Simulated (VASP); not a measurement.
# GaNi (Pm-3m) in VASP: a series of runs

One crystal, GaNi, is run at these levels: PBE; tasks: single point, relaxation of cell and atoms.

Everything below comes from runs of VASP 6.6.1. Logs are shortened: lines on timing, memory, paths and dates and some standing lists are left out, and cuts for length are marked.

### Step 1. Starting point

Symmetry: Pm-3m, No. 221, cubic system. The conventional cell has a = 2.919 Å, b = 2.919 Å, c = 2.919 Å, α = 90.00°, β = 90.00°, γ = 90.00°. Ga (site symmetry m-3m) has 8 Ni at 2.53 Å as nearest neighbours. Ni (site symmetry m-3m) has 8 Ga at 2.53 Å as nearest neighbours.

### Step 2. Single point, PBE

Input file INCAR:

```
SYSTEM = GaNi
ALGO = Normal
EDIFF = 1E-6
ENCUT = 520
GGA = PE
ISIF = 2
ISMEAR = 0
LASPH = .TRUE.
LCHARG = .FALSE.
LREAL = .FALSE.
LWAVE = .FALSE.
NBANDS = 18
NELM = 100
PREC = Accurate
SIGMA = 0.1
```

Input file KPOINTS:

```
k-points
0
G
  18 18 18
  0 0 0
```

Input file POSCAR:

```
GaNi
1.0
    2.9185222335      0.0000000000      0.0000000000
    0.0000000000      2.9185222335      0.0000000000
    0.0000000000      0.0000000000      2.9185222335
Ga Ni
1 1
Direct
    0.0000000000      0.0000000000      0.0000000000
    0.5000000000      0.5000000000      0.5000000000
```

Potentials or basis: VASP PAW PBE potentials, release 64 (Ga_d, Ni).

Command:

```bash
$ cat potpaw_PBE.64/Ga_d/POTCAR potpaw_PBE.64/Ni/POTCAR > POTCAR
$ mpirun -np 1 vasp_std > vasp.out
```

OUTCAR:

```text
SYSTEM = GaNi
   EDIFF = 1E-6
   ENCUT = 520
   GGA = PE
   ISIF = 2
   ISMEAR = 0
   LASPH = .TRUE.
   LREAL = .FALSE.
   NELM = 100
   PREC = Accurate

 ion  position               nearest neighbor table
   1  0.000  0.000  0.000-   2 2.53   2 2.53   2 2.53   2 2.53   2 2.53   2 2.53   2 2.53   2 2.53

   2  0.500  0.500  0.500-   1 2.53   1 2.53   1 2.53   1 2.53   1 2.53   1 2.53   1 2.53   1 2.53

  LATTYP: Found a simple cubic cell.
 ALAT       =     2.9185222335

  Lattice vectors:

 A1 = (   2.9185222335,   0.0000000000,   0.0000000000)
 A2 = (   0.0000000000,   2.9185222335,   0.0000000000)
 A3 = (   0.0000000000,   0.0000000000,   2.9185222335)

Analysis of symmetry for initial positions (statically):
=====================================================================
 Subroutine PRICEL returns:
 Original cell was already a primitive cell.

 Routine SETGRP: Setting up the symmetry group for a
 simple cubic supercell.

 Subroutine GETGRP returns: Found 48 space group operations
 (whereof 48 operations were pure point group operations)
 out of a pool of 48 trial point group operations.

The static configuration has the point symmetry O_h .

Analysis of symmetry for dynamics (positions and initial velocities):
=====================================================================
 Subroutine PRICEL returns:
 Original cell was already a primitive cell.

 Routine SETGRP: Setting up the symmetry group for a
 simple cubic supercell.

 Subroutine GETGRP returns: Found 48 space group operations
 (whereof 48 operations were pure point group operations)
 out of a pool of 48 trial point group operations.

The dynamic configuration has the point symmetry O_h .

 Subroutine INISYM returns: Found 48 space group operations
 (whereof 48 operations are pure point group operations),
 and found     1 'primitive' translations

----------------------------------------------------------------------------------------

                                     Primitive cell

  volume of cell :      24.8593

  direct lattice vectors                    reciprocal lattice vectors
     2.918522234  0.000000000  0.000000000     0.342639158  0.000000000  0.000000000
     0.000000000  2.918522234  0.000000000     0.000000000  0.342639158  0.000000000
     0.000000000  0.000000000  2.918522234     0.000000000  0.000000000  0.342639158

  length of vectors
     2.918522234  2.918522234  2.918522234     0.342639158  0.342639158  0.342639158

  position of ions in fractional coordinates (direct lattice)
     0.000000000  0.000000000  0.000000000
     0.500000000  0.500000000  0.500000000

  ion indices of the primitive-cell ions
   primitive index   ion index
                 1           1
                 2           2

----------------------------------------------------------------------------------------

 KPOINTS: k-points

Automatic generation of k-mesh.
 Grid dimensions read from file:
 generate k-points for:   18   18   18

 Generating k-lattice:

  Cartesian coordinates                     Fractional coordinates (reciprocal lattice)
     0.019035509  0.000000000  0.000000000     0.055555556  0.000000000  0.000000000
     0.000000000  0.019035509  0.000000000     0.000000000  0.055555556  0.000000000
     0.000000000  0.000000000  0.019035509     0.000000000  0.000000000  0.055555556

  Length of vectors
     0.019035509  0.019035509  0.019035509

  Shift w.r.t. Gamma in fractional coordinates (k-lattice)
     0.000000000  0.000000000  0.000000000

 Subroutine IBZKPT returns following result:
 ===========================================

 Found    220 irreducible k-points:

 Following reciprocal coordinates:
            Coordinates               Weight
  0.000000  0.000000  0.000000      1.000000
  0.055556  0.000000  0.000000      6.000000
  0.111111  0.000000  0.000000      6.000000
  0.166667  0.000000  0.000000      6.000000
  0.222222  0.000000  0.000000      6.000000
  0.277778  0.000000  0.000000      6.000000
[... 16 lines left out ...]
  0.277778  0.111111  0.000000     24.000000
  0.333333  0.111111  0.000000     24.000000
 [... further k-points ...]
   k-points           NKPTS =    220   k-points in BZ     NKDIM =    220   number of bands    NBANDS=     18
   number of dos      NEDOS =    301   number of ions     NIONS =      2
   total plane-waves  NPLWV =  13824
   dimension x,y,z NGX =    24 NGY =   24 NGZ =   24
   dimension x,y,z NGXF=    48 NGYF=   48 NGZF=   48
   ions per type =               1   1
   NGX,Y,Z   is equivalent  to a cutoff of  13.67, 13.67, 13.67 a.u.
   NGXF,Y,Z  is equivalent  to a cutoff of  27.34, 27.34, 27.34 a.u.
 SYSTEM =  GaNi
   PREC   = accura    normal or accurate (medium, high low for compatibility)
   ISTART =      0    job   : 0-new  1-cont  2-samecut
   ICHARG =      2    charge: 1-file 2-atom 10-const
   ISPIN  =      1    spin polarized calculation?
   LNONCOLLINEAR =      F non collinear calculations
   LSORBIT =      F    spin-orbit coupling
   LASPH  =      T    aspherical Exc in radial PAW
   ENCUT  =  520.0 eV  38.22 Ry    6.18 a.u.   5.43  5.43  5.43*2*pi/ulx,y,z
   NELM   =    100;   NELMIN=  2; NELMDL= -5     # of ELM steps
   EDIFF  = 0.1E-05   stopping-criterion for ELM
   LREAL  =      F    real-space projection
   EDIFFG = 0.1E-04   stopping-criterion for IOM
   NSW    =      0    number of steps for IOM
   IBRION =     -1    ionic relax: 0-MD 1-quasi-New 2-CG
   NFREE  =      0    steps in history (QN), initial steepest desc. (CG)
   ISIF   =      2    stress and relaxation
   ISYM   =      2    0-nonsym 1-usesym 2-fastsym
   POTIM  = 0.5000    time-step for ionic-motion
   TEBEG  =    0.0;   TEEND  =   0.0 temperature during run
   PSTRESS=    0.0 pullay stress
   NELECT =      23.0000    total number of electrons
   NUPDOWN=      -1.0000    fix difference up-down
   EMIN   =  10.00;   EMAX   =-10.00  energy-range for DOS
   EFERMI =   0.00;   METHOD = LEGACY
   ISMEAR =     0;   SIGMA  =   0.10  broadening in eV -4-tet -1-fermi 0-gaus
   EFERMI_NEDOS =   21; number of points for ismear=-14 and -15
   IALGO  =     38    algorithm
   IMIX   =      4    mixing-type and parameters
     AMIX     =   0.40;   BMIX     =  1.00
     AMIX_MAG =   1.60;   BMIX_MAG =  1.00
  volume/ion in A,a.u.               =      12.43        83.88
  Fermi-wavevector in a.u.,A,eV,Ry     =   1.595222  3.014532 34.623193  2.544733
  Thomas-Fermi vector in A             =   2.693174
   LORBIT       =      0    0 simple, 1 ext, 2 COOP (PROOUT), +10 PAW based schemes
   GGA     = PE    functional components
   LHFCALC =     F    Hartree Fock is set to
   AEXX    =    0.0000 exact exchange contribution
   IVDW    =     0    specifies the selected vdW correction
   LEPSILON=     F    determine dielectric tensor
   LRPA    =     F    only Hartree local field effects (RPA)
 non-spin polarized calculation
 Gauss-broadening in eV      SIGMA  =   0.10
  energy-cutoff  :      520.00
  volume of cell :       24.86
 maximum number of plane-waves:       691
 NGX is ok and might be reduce to    24
   NGX = 11   NGY = 11   NGZ = 11

 number of electron      23.0000001 magnetization

 Free energy of the ion-electron system (eV)
  ---------------------------------------------------
  ext. energy  EPLUGINS =         0.00000000
  ---------------------------------------------------
  free energy    TOTEN  =        -9.10415962 eV

  energy without entropy =       -9.09947668  energy(sigma->0) =       -9.10181815

 E-fermi :   9.0554     XC(G=0): -12.8896

 val. band max:        9.0474624447   @ k =   0.3889   0.2778   0.1667
 cond. band min:       9.0819755573   @ k =   0.3333   0.1667   0.1111
 fundamental gap:      0.0345131125
 Fermi energy:         9.0554197244

 k-point     1 :       0.0000    0.0000    0.0000
  band No.  band energies     occupation
      1      -6.1968      2.00000
      2      -6.1968      2.00000
      3      -5.8905      2.00000
      4      -5.8905      2.00000
      5      -5.8905      2.00000
      6      -2.8692      2.00000
[... 10 lines left out ...]
     17      20.1723      0.00000
     18      31.6360      0.00000

 k-point     2 :       0.0556    0.0000    0.0000
  band No.  band energies     occupation
      1      -6.1955      2.00000
      2      -6.1895      2.00000
      3      -5.8933      2.00000
      4      -5.8933      2.00000
      5      -5.8900      2.00000
      6      -2.8129      2.00000
[... 10 lines left out ...]
     17      20.5412      0.00000
     18      31.1182      0.00000

 k-point     3 :       0.1111    0.0000    0.0000
  band No.  band energies     occupation
      1      -6.1916      2.00000
      2      -6.1685      2.00000
      3      -5.9012      2.00000
      4      -5.9012      2.00000
      5      -5.8883      2.00000
      6      -2.6440      2.00000
[... 10 lines left out ...]
     17      21.9035      0.00000
     18      29.8156      0.00000

 k-point     4 :       0.1667    0.0000    0.0000
  band No.  band energies     occupation
      1      -6.1857      2.00000
      2      -6.1370      2.00000
      3      -5.9133      2.00000
      4      -5.9133      2.00000
      5      -5.8858      2.00000
      6      -2.3624      2.00000
[... 375 lines left out ...]
      4      -5.9276      2.00000
      5      -5.8944      2.00000
      6      -1.7483      2.00000
[... 10 lines left out ...]
     17      23.8239      0.00000
     18      26.0476      0.00000

 k-point    23 :       0.2778    0.1111    0.0000
  band No.  band energies     occupation
      1      -6.1517      2.00000
      2      -6.0441      2.00000
      3      -5.9639      2.00000
      4      -5.9437      2.00000
      5      -5.8918      2.00000
      6      -1.2486      2.00000
[... 10 lines left out ...]
     17      22.6975      0.00000
     18      25.4413      0.00000

 k-point    24 :       0.3333    0.1111    0.0000
  band No.  band energies     occupation
      1      -6.1446      2.00000
      2      -6.0075      2.00000
      3      -5.9809      2.00000
      4      -5.9588      2.00000
      5      -5.8894      2.00000
      6      -0.6464      2.00000
[... 10 lines left out ...]
     17      23.0297      0.00000
     18      24.0729      0.00000

 [... further k-points ...]

------------------------ aborting loop because EDIFF is reached ----------------------------------------

  FORCE on cell =-STRESS in cart. coord.  units (eV):
  Direction    XX          YY          ZZ          XY          YZ          ZX
  --------------------------------------------------------------------------------------
  -------------------------------------------------------------------------------------
  Total        0.0412420      0.0412420      0.0412420     -0.0000000     -0.0000000      0.0000000
  in kB        2.6580372      2.6580372      2.6580372     -0.0000000     -0.0000000      0.0000000
  external PRESSURE =       2.6580372 kB  Pullay stress =       0.0000000 kB

 VOLUME and BASIS-vectors are now :
 -----------------------------------------------------------------------------
  energy-cutoff  :      520.00
  volume of cell :       24.86
      direct lattice vectors                 reciprocal lattice vectors
     2.918522234  0.000000000  0.000000000     0.342639158  0.000000000  0.000000000
     0.000000000  2.918522234  0.000000000     0.000000000  0.342639158  0.000000000
     0.000000000  0.000000000  2.918522234     0.000000000  0.000000000  0.342639158

 POSITION                                       TOTAL-FORCE (eV/Angst)
 -----------------------------------------------------------------------------------
      0.00000      0.00000      0.00000         0.000000      0.000000      0.000000
      1.45926      1.45926      1.45926         0.000000      0.000000      0.000000
 -----------------------------------------------------------------------------------
    total drift:                                0.000000      0.000000     -0.000000

  FREE ENERGIE OF THE ION-ELECTRON SYSTEM (eV)
  ---------------------------------------------------
  free  energy   TOTEN  =        -9.1041596167 eV

  energy  without entropy=       -9.0994766778  energy(sigma->0) =       -9.10181815
```

Run time: 27 s. Hardware: 1 thread of Intel Xeon 6975P-C (Granite Rapids), shared host; peak memory 0.22 GiB.

Results:

```yaml
Free_energy: -9.1042 eV
Pressure: 0.3 GPa
Band_gap_on_the_k_mesh: none (metal or under the smearing width)
```

Spin polarisation is off, so any magnetic state and its effect on volume and gap are missing.

(Continued in part 2 of 2.)
